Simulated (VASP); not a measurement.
Set up this calculation in VASP 6.6.1, as the native input.

```
Task                   : single point
Functional             : LDA
Potentials or basis    : VASP PAW LDA potentials, release 64 (Pb_d, Br, F)
Cutoff                 : 520 eV
k mesh                 : 2 × 2 × 1
Occupations            : fermi-dirac, width 0.05 eV
Spin                   : no spin polarisation
Dipole correction      : no
Further INCAR settings : ALGO = Fast; EDIFF = 1e-06; NBANDS = 68
```

The structure of PbBrF lies in POSCAR:

```
PbBrF
1.0
    5.9114130000      0.0000000000      0.0000000000
   -2.9557060000      8.1452010000      0.0000000000
    0.0000000000      0.0000000000     18.0953380000
Pb Br F
4 4 4
Direct
    0.6723718477      0.8606294676      0.1261208826
    0.3675863252      0.2351568734      0.1016836491
    0.4351425850      0.0854981970      0.3132851124
    1.0513184500      0.4974708420      0.2468260057
    0.9348825099      0.3697514647      0.0780919373
    0.1477163465      0.8328339595      0.2147569722
    0.6207586329      0.5237194269      0.1985760089
    0.9863332189      1.4733951931      0.3830655167
    0.4999989004      0.0000000000      0.0552628528
    0.0000000000      0.0000000000      0.0552628528
    0.2375015052      0.2107007550      0.2248203377
    0.7062736472      0.1348155804      0.2277437426
```

The input as run:

INCAR

```
PREC = Accurate ; ENCUT = 520
EDIFF = 1E-6 ; ISMEAR = -1
SIGMA = 0.05 ; LREAL = F
LASPH = T ; NELM = 100
ALGO = Fast ; ISIF = 2
LWAVE = F ; LCHARG = F
NBANDS = 68
```

KPOINTS

```
regular mesh
0
Gamma
  2 2 1
```

Potentials or basis: VASP PAW LDA potentials, release 64 (Pb_d, Br, F).

Command:

```bash
$ cat potpaw_LDA.64/Pb_d/POTCAR potpaw_LDA.64/Br/POTCAR potpaw_LDA.64/F/POTCAR > POTCAR
$ mpirun -np 1 vasp_std > vasp.out
```

Results of the run:

```
Largest force          : 2.877 eV/Å
Band gap on the k mesh : 1.82 eV, indirect (least direct gap 1.83 eV)
```

Caveat: the k mesh is coarse (spacing up to 0.57 Å⁻¹), so the values aren't converged; spin-orbit coupling is left out, which as a rule narrows the gap of such compounds by several tenths of an eV.

Wall time 6.5 min on 1 thread of Intel(R) Xeon(R) 6975P-C (Granite Rapids), with other jobs on the host, peak memory 0.71 GiB.
